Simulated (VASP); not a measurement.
# SrCuSi (P-6m2) in VASP: single point with PBEsol

Aim: the single point of SrCuSi with PBEsol.

All numbers are computed with VASP 6.6.1; they aren't measurements. Logs are shortened: lines on timing, memory, paths and dates and some standing lists are left out, and cuts for length are marked.

## Step 1: The cell of the first run

The structure is hexagonal, space group P-6m2 (No. 187). The conventional cell has a = 4.035 Å, b = 4.035 Å, c = 2.501 Å, α = 90.00°, β = 90.00°, γ = 120.00°. Sr (site symmetry -6m2) has 2 Sr at 2.50 Å and 6 Si at 2.64 Å and 6 Cu at 2.64 Å within 3.3 Å. Within 3.1 Å of Si (site symmetry -6m2) lie 3 Cu at 2.33 Å and 2 Si at 2.50 Å and 6 Sr at 2.64 Å. Cu (site symmetry -6m2) has 3 Si at 2.33 Å and 2 Cu at 2.50 Å and 6 Sr at 2.64 Å within 3.1 Å.

## Step 2: Single point, PBEsol

INCAR

```
SYSTEM = SrCuSi
PREC = Accurate ; ENCUT = 820
EDIFF = 1E-6 ; ISMEAR = 0
SIGMA = 0.1 ; LREAL = .False.
LASPH = .True. ; NELM = 120
ALGO = Normal ; ISIF = 2
LWAVE = .False. ; LCHARG = .False.
GGA = PS ; NBANDS = 24
GGA_COMPAT = .False.
```

KPOINTS

```
regular mesh
0
Gamma
  12 12 16
  0 0 0
```

POSCAR

```
SrCuSi
1.0
    4.0346613223      0.0000000000      0.0000000000
   -2.0173306612      3.4941192007      0.0000000000
    0.0000000000      0.0000000000      2.5005066123
Sr Si Cu
1 1 1
Direct
    0.0000000000      0.0000000000      0.0000000000
    0.6666666667      0.3333333333      0.5000000000
    0.3333333333      0.6666666667      0.5000000000
```

Potentials or basis: VASP PAW PBE potentials, release 64 (Sr_sv, Si, Cu_sv_GW).

The run is started by

```
$ cat potpaw_PBE.64/Sr_sv/POTCAR potpaw_PBE.64/Si/POTCAR potpaw_PBE.64/Cu_sv_GW/POTCAR > POTCAR
$ mpirun -np 1 vasp_std > vasp.out
```

OUTCAR:

```text
SYSTEM = SrCuSi
   PREC = Accurate
   ENCUT = 820
   EDIFF = 1E-6
   ISMEAR = 0
   LREAL = .False.
   LASPH = .True.
   NELM = 120
   ISIF = 2
   GGA = PS

 ion  position               nearest neighbor table
   1  0.000  0.000  0.000-   2 2.64   3 2.64   2 2.64   3 2.64   3 2.64   3 2.64   2 2.64   2 2.64
                             2 2.64   2 2.64   3 2.64   3 2.64
   2  0.667  0.333  0.500-   3 2.33   3 2.33   3 2.33   1 2.64   1 2.64   1 2.64   1 2.64   1 2.64
                             1 2.64
   3  0.333  0.667  0.500-   2 2.33   2 2.33   2 2.33   1 2.64   1 2.64   1 2.64   1 2.64   1 2.64
                             1 2.64

  LATTYP: Found a hexagonal cell.
 ALAT       =     4.0346613223
 C/A-ratio  =     0.6197562602

  Lattice vectors:

 A1 = (   4.0346613223,   0.0000000000,   0.0000000000)
 A2 = (  -2.0173306612,   3.4941192007,   0.0000000000)
 A3 = (   0.0000000000,   0.0000000000,   2.5005066123)

Analysis of symmetry for initial positions (statically):
=====================================================================
 Subroutine PRICEL returns:
 Original cell was already a primitive cell.

 Routine SETGRP: Setting up the symmetry group for a
 hexagonal supercell.

 Subroutine GETGRP returns: Found 12 space group operations
 (whereof 12 operations were pure point group operations)
 out of a pool of 24 trial point group operations.

The static configuration has the point symmetry D_3h.

Analysis of symmetry for dynamics (positions and initial velocities):
=====================================================================
 Subroutine PRICEL returns:
 Original cell was already a primitive cell.

 Routine SETGRP: Setting up the symmetry group for a
 hexagonal supercell.

 Subroutine GETGRP returns: Found 12 space group operations
 (whereof 12 operations were pure point group operations)
 out of a pool of 24 trial point group operations.

The dynamic configuration has the point symmetry D_3h.

 Subroutine INISYM returns: Found 12 space group operations
 (whereof 12 operations are pure point group operations),
 and found     1 'primitive' translations

----------------------------------------------------------------------------------------

                                     Primitive cell

  volume of cell :      35.2511

  direct lattice vectors                    reciprocal lattice vectors
     4.034661322  0.000000000  0.000000000     0.247852278  0.143097579  0.000000000
    -2.017330661  3.494119201  0.000000000     0.000000000  0.286195159  0.000000000
     0.000000000  0.000000000  2.500506612     0.000000000  0.000000000  0.399918958

  length of vectors
     4.034661322  4.034661322  2.500506612     0.286195159  0.286195159  0.399918958

  position of ions in fractional coordinates (direct lattice)
     0.000000000  0.000000000  0.000000000
     0.666666667  0.333333333  0.500000000
     0.333333333  0.666666667  0.500000000

  ion indices of the primitive-cell ions
   primitive index   ion index
                 1           1
                 2           2
                 3           3

----------------------------------------------------------------------------------------

 KPOINTS: regular mesh

Automatic generation of k-mesh.
 Grid dimensions read from file:
 generate k-points for:   12   12   16

 Generating k-lattice:

  Cartesian coordinates                     Fractional coordinates (reciprocal lattice)
     0.020654357  0.011924798  0.000000000     0.083333333  0.000000000  0.000000000
     0.000000000  0.023849597  0.000000000     0.000000000  0.083333333  0.000000000
     0.000000000  0.000000000  0.024994935     0.000000000  0.000000000  0.062500000

  Length of vectors
     0.023849597  0.023849597  0.024994935

  Shift w.r.t. Gamma in fractional coordinates (k-lattice)
     0.000000000  0.000000000  0.000000000

 Subroutine IBZKPT returns following result:
 ===========================================

 Found    171 irreducible k-points:

 Following reciprocal coordinates:
            Coordinates               Weight
  0.000000  0.000000  0.000000      1.000000
  0.083333 -0.000000  0.000000      6.000000
  0.166667 -0.000000  0.000000      6.000000
  0.250000  0.000000  0.000000      6.000000
  0.333333 -0.000000  0.000000      6.000000
  0.416667 -0.000000  0.000000      6.000000
[... 16 lines left out ...]
  0.250000  0.000000  0.062500     12.000000
  0.333333 -0.000000  0.062500     12.000000
 [... further k-points ...]
   k-points           NKPTS =    171   k-points in BZ     NKDIM =    171   number of bands    NBANDS=     24
   number of dos      NEDOS =    301   number of ions     NIONS =      3
   total plane-waves  NPLWV =  38400
   dimension x,y,z NGX =    40 NGY =   40 NGZ =   24
   dimension x,y,z NGXF=    80 NGYF=   80 NGZF=   48
   ions per type =               1   1   1
   NGX,Y,Z   is equivalent  to a cutoff of  16.48, 16.48, 15.96 a.u.
   NGXF,Y,Z  is equivalent  to a cutoff of  32.96, 32.96, 31.91 a.u.
 SYSTEM =  SrCuSi
   PREC   = accura    normal or accurate (medium, high low for compatibility)
   ISTART =      0    job   : 0-new  1-cont  2-samecut
   ICHARG =      2    charge: 1-file 2-atom 10-const
   ISPIN  =      1    spin polarized calculation?
   LNONCOLLINEAR =      F non collinear calculations
   LSORBIT =      F    spin-orbit coupling
   LASPH  =      T    aspherical Exc in radial PAW
   ENCUT  =  820.0 eV  60.27 Ry    7.76 a.u.   9.42  9.42  5.84*2*pi/ulx,y,z
   NELM   =    120;   NELMIN=  2; NELMDL= -5     # of ELM steps
   EDIFF  = 0.1E-05   stopping-criterion for ELM
   LREAL  =      F    real-space projection
   EDIFFG = 0.1E-04   stopping-criterion for IOM
   NSW    =      0    number of steps for IOM
   IBRION =     -1    ionic relax: 0-MD 1-quasi-New 2-CG
   NFREE  =      0    steps in history (QN), initial steepest desc. (CG)
   ISIF   =      2    stress and relaxation
   ISYM   =      2    0-nonsym 1-usesym 2-fastsym
   POTIM  = 0.5000    time-step for ionic-motion
   TEBEG  =    0.0;   TEEND  =   0.0 temperature during run
   PSTRESS=    0.0 pullay stress
   NELECT =      33.0000    total number of electrons
   NUPDOWN=      -1.0000    fix difference up-down
   EMIN   =  10.00;   EMAX   =-10.00  energy-range for DOS
   EFERMI =   0.00;   METHOD = LEGACY
   ISMEAR =     0;   SIGMA  =   0.10  broadening in eV -4-tet -1-fermi 0-gaus
   EFERMI_NEDOS =   21; number of points for ismear=-14 and -15
   IALGO  =     38    algorithm
   IMIX   =      4    mixing-type and parameters
     AMIX     =   0.40;   BMIX     =  1.00
     AMIX_MAG =   1.60;   BMIX_MAG =  1.00
  volume/ion in A,a.u.               =      11.75        79.30
  Fermi-wavevector in a.u.,A,eV,Ry     =   1.601481  3.026361 34.895439  2.564742
  Thomas-Fermi vector in A             =   2.698453
   LORBIT       =      0    0 simple, 1 ext, 2 COOP (PROOUT), +10 PAW based schemes
   GGA     = PS    functional components
   LHFCALC =     F    Hartree Fock is set to
   AEXX    =    0.0000 exact exchange contribution
   IVDW    =     0    specifies the selected vdW correction
   LEPSILON=     F    determine dielectric tensor
   LRPA    =     F    only Hartree local field effects (RPA)
 non-spin polarized calculation
 Gauss-broadening in eV      SIGMA  =   0.10
  energy-cutoff  :      820.00
  volume of cell :       35.25
 maximum number of plane-waves:      1900
 NGX is ok and might be reduce to    40
   NGX = 19   NGY = 19   NGZ = 11

 number of electron      32.9999996 magnetization

 Free energy of the ion-electron system (eV)
  ---------------------------------------------------
  ext. energy  EPLUGINS =         0.00000000
  ---------------------------------------------------
  free energy    TOTEN  =        -7.78492583 eV

  energy without entropy =       -7.78228886  energy(sigma->0) =       -7.78360734

 E-fermi :  10.6624     XC(G=0): -13.3233

 val. band max:       10.6404671697   @ k =   0.0000   0.0000   0.0625
 cond. band min:      10.6657372727   @ k =   0.3333   0.2500   0.5000
 fundamental gap:      0.0252701029
 Fermi energy:        10.6623952716

 k-point     1 :       0.0000    0.0000    0.0000
  band No.  band energies     occupation
      1    -102.9512      2.00000
      2     -60.5038      2.00000
      3     -60.5038      2.00000
      4     -60.4021      2.00000
      5     -24.7970      2.00000
      6      -7.1348      2.00000
[... 16 lines left out ...]
     23      20.8395      0.00000
     24      23.1195      0.00000

 k-point     2 :       0.0833   -0.0000    0.0000
  band No.  band energies     occupation
      1    -102.9513      2.00000
      2     -60.5039      2.00000
      3     -60.5039      2.00000
      4     -60.4022      2.00000
      5     -24.7932      2.00000
      6      -7.2193      2.00000
[... 16 lines left out ...]
     23      21.3982      0.00000
     24      23.0780      0.00000

 k-point     3 :       0.1667   -0.0000    0.0000
  band No.  band energies     occupation
      1    -102.9513      2.00000
      2     -60.5040      2.00000
      3     -60.5040      2.00000
      4     -60.4023      2.00000
      5     -24.7829      2.00000
      6      -7.4330      2.00000
[... 16 lines left out ...]
     23      22.2538      0.00000
     24      22.7946      0.00000
[... 514 lines left out ...]
 k-point    23 :       0.2500    0.0000    0.0625
  band No.  band energies     occupation
      1    -102.9511      2.00000
      2     -60.5039      2.00000
      3     -60.5037      2.00000
      4     -60.4052      2.00000
      5     -24.7207      2.00000
      6      -7.6400      2.00000
[... 16 lines left out ...]
     23      22.2225      0.00000
     24      23.2348      0.00000

 k-point    24 :       0.3333   -0.0000    0.0625
  band No.  band energies     occupation
      1    -102.9512      2.00000
      2     -60.5040      2.00000
      3     -60.5037      2.00000
      4     -60.4052      2.00000
      5     -24.7067      2.00000
      6      -7.8689      2.00000
[... 16 lines left out ...]
     23      22.3012      0.00000
     24      22.8856      0.00000

 [... further k-points ...]

------------------------ aborting loop because EDIFF is reached ----------------------------------------

  FORCE on cell =-STRESS in cart. coord.  units (eV):
  Direction    XX          YY          ZZ          XY          YZ          ZX
  --------------------------------------------------------------------------------------
  -------------------------------------------------------------------------------------
  Total       20.1113862     20.1113862     20.4034203     -0.0000000     -0.0000000      0.0000000
  in kB      914.0706813    914.0706813    927.3437482     -0.0000000     -0.0000000      0.0000000
  external PRESSURE =     918.4950370 kB  Pullay stress =       0.0000000 kB

 VOLUME and BASIS-vectors are now :
 -----------------------------------------------------------------------------
  energy-cutoff  :      820.00
  volume of cell :       35.25
      direct lattice vectors                 reciprocal lattice vectors
     4.034661322  0.000000000  0.000000000     0.247852278  0.143097579  0.000000000
    -2.017330661  3.494119201  0.000000000     0.000000000  0.286195159  0.000000000
     0.000000000  0.000000000  2.500506612     0.000000000  0.000000000  0.399918958

 POSITION                                       TOTAL-FORCE (eV/Angst)
 -----------------------------------------------------------------------------------
      0.00000      0.00000      0.00000         0.000000     -0.000000      0.000000
      2.01733      1.16471      1.25025        -0.000000     -0.000000      0.000000
     -0.00000      2.32941      1.25025        -0.000000      0.000000      0.000000
 -----------------------------------------------------------------------------------
    total drift:                                0.000002     -0.000001     -0.000000

  FREE ENERGIE OF THE ION-ELECTRON SYSTEM (eV)
  ---------------------------------------------------
  free  energy   TOTEN  =        -7.7849258327 eV

  energy  without entropy=       -7.7822888560  energy(sigma->0) =       -7.78360734
```

Run time: 2.7 min. Hardware: 1 thread of Intel Xeon 6975P-C (Granite Rapids), shared host; peak memory 0.47 GiB.

What came out:

| Property | Result |
| --- | --- |
| Free energy | -7.7849 eV |
| Pressure | 91.8 GPa |
| Band gap on the k mesh | zero (an odd number of electrons rules out a gap without spin polarisation) |

Levels at points of the mesh, in eV from the Fermi level:
```
           k point  band 14  band 15  band 16  band 17  band 18  band 19
(0.00, 0.00, 0.00)    -3.63    -2.78    -2.78    -0.17     1.66     6.50
(0.50, 0.00, 0.00)    -3.66    -3.60    -0.58     0.61     1.98     2.46
(0.00, 0.00, 0.50)    -5.07    -2.13    -0.13    -0.13     1.89     1.89
(0.50, 0.00, 0.50)    -3.46    -3.01    -2.96    -0.65    -0.28     5.08
```

Caveat: the cell stands under pressure; the PAW data sets were made with another functional, which shifts forces and pressure a little.

The gap in the log of VASP goes by the Fermi energy; the results here count the filled bands.